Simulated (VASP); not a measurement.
# CuWO4: pressure against volume, fitted and tested on a withheld row

System: CuWO4, 2 Cu, 2 W and 8 O in the cell. From the study “CuWO4: structure and properties in VASP”.

Method: PBEsol, no spin polarisation; plane waves and PAW (Cu, W, O) (VASP 6.6.1). Settings shared by all rows: PAW datasets (Cu, W, O), PAW release PBE 64, 4×4×4 k-mesh, ENCUT 520 eV, ISMEAR 0, SIGMA 0.05 eV. Spin-orbit coupling is left out, and with elements this heavy it would split and shift bands near the Fermi level. The k-sampling is coarse for a metal, so the Fermi level, pressures and the shape of the cell carry errors. A metal found without U or exact exchange in such a compound may be an artefact of the functional and of the small cell. Magnetism was not tested. No search among competing phases was made, and a listed structure need not be the one stable at ambient conditions. All values are for a static lattice at zero temperature.

Each row is one run; the cell is scaled evenly and the fractional positions agree within 0.0002.

Computed values, one withheld:

```csv
volume (Å³/atom),pressure (GPa)
10.347,17.75
10.567,11.19
10.787,5.33
11.007,0.04
11.227,?
11.447,-8.88
11.667,-12.65
```

**Question.** Choose a law, fit it, and give the withheld pressure (volume = 11.227 Å³/atom).

**Law.** The bulk modulus is B = −dP/d ln V, and it changes with volume, so the pressure is fitted as a parabola in u = ln(V/11.007). In symbols, P = c0 + c1 u + c2 u², with pressure in GPa.

**Fit.** Least squares on 6 rows gives c0 = 0.037575, c1 = -250.772 and c2 = 571.681.

```csv
volume (Å³/atom),u,computed,fit,computed − fit
10.347,-0.061835,17.75,17.730,0.020
10.567,-0.040795,11.19,11.219,-0.029
10.787,-0.02019,5.33,5.334,-0.004
11.007,0,0.04,0.038,0.002
11.447,0.039196,-8.88,-8.913,0.033
11.667,0.058233,-12.65,-12.627,-0.023
```

At V = 11.007, where u = 0, the slope gives B = −dP/d ln V = 251 GPa. The fit crosses zero pressure at u = 1.5e-4, V = 11.01 Å³/atom.

Shape and fractional positions are held, so this modulus can lie above that of a cell free to relax.

**Prediction.** At volume = 11.227 Å³/atom, u = 0.01979, so the law predicts -4.701 GPa. The computed value is -4.67 GPa, 0.031 above the prediction (0.7 % of it). The row lies between fitted rows, so this is an interpolation. The miss is 1.4 times the rms residual of the fit, 0.022.

Measured cost of this study's runs, whether or not they are used above (VASP, SCF, PBEsol, CuWO4, 12 atoms, k-mesh 4×4×4, cutoff 520 eV): 7 runs, 67 to 74 s each, on 8 MPI ranks of AMD EPYC 7R43 (Zen 3), shared host.

[Lines on the potential files, build, host, timing and source positions are cut from VASP's logs without a mark.]

[Logs are printed without paths, hosts, clocks, repeated set-up lines and the standing remarks that a program may print on its own settings, such as how far it seeks lower states.]

[Hosts, paths, dates, database ids (printed as entryN), source tags and the programs' standing remarks are cut or masked in the printed files.]

[A measured line is paired with the nearest computed mode of its activity, which favours agreement.]

[In band tables of VASP the shares of atoms and orbitals are scaled to a sum of 1 inside the atoms' spheres.]
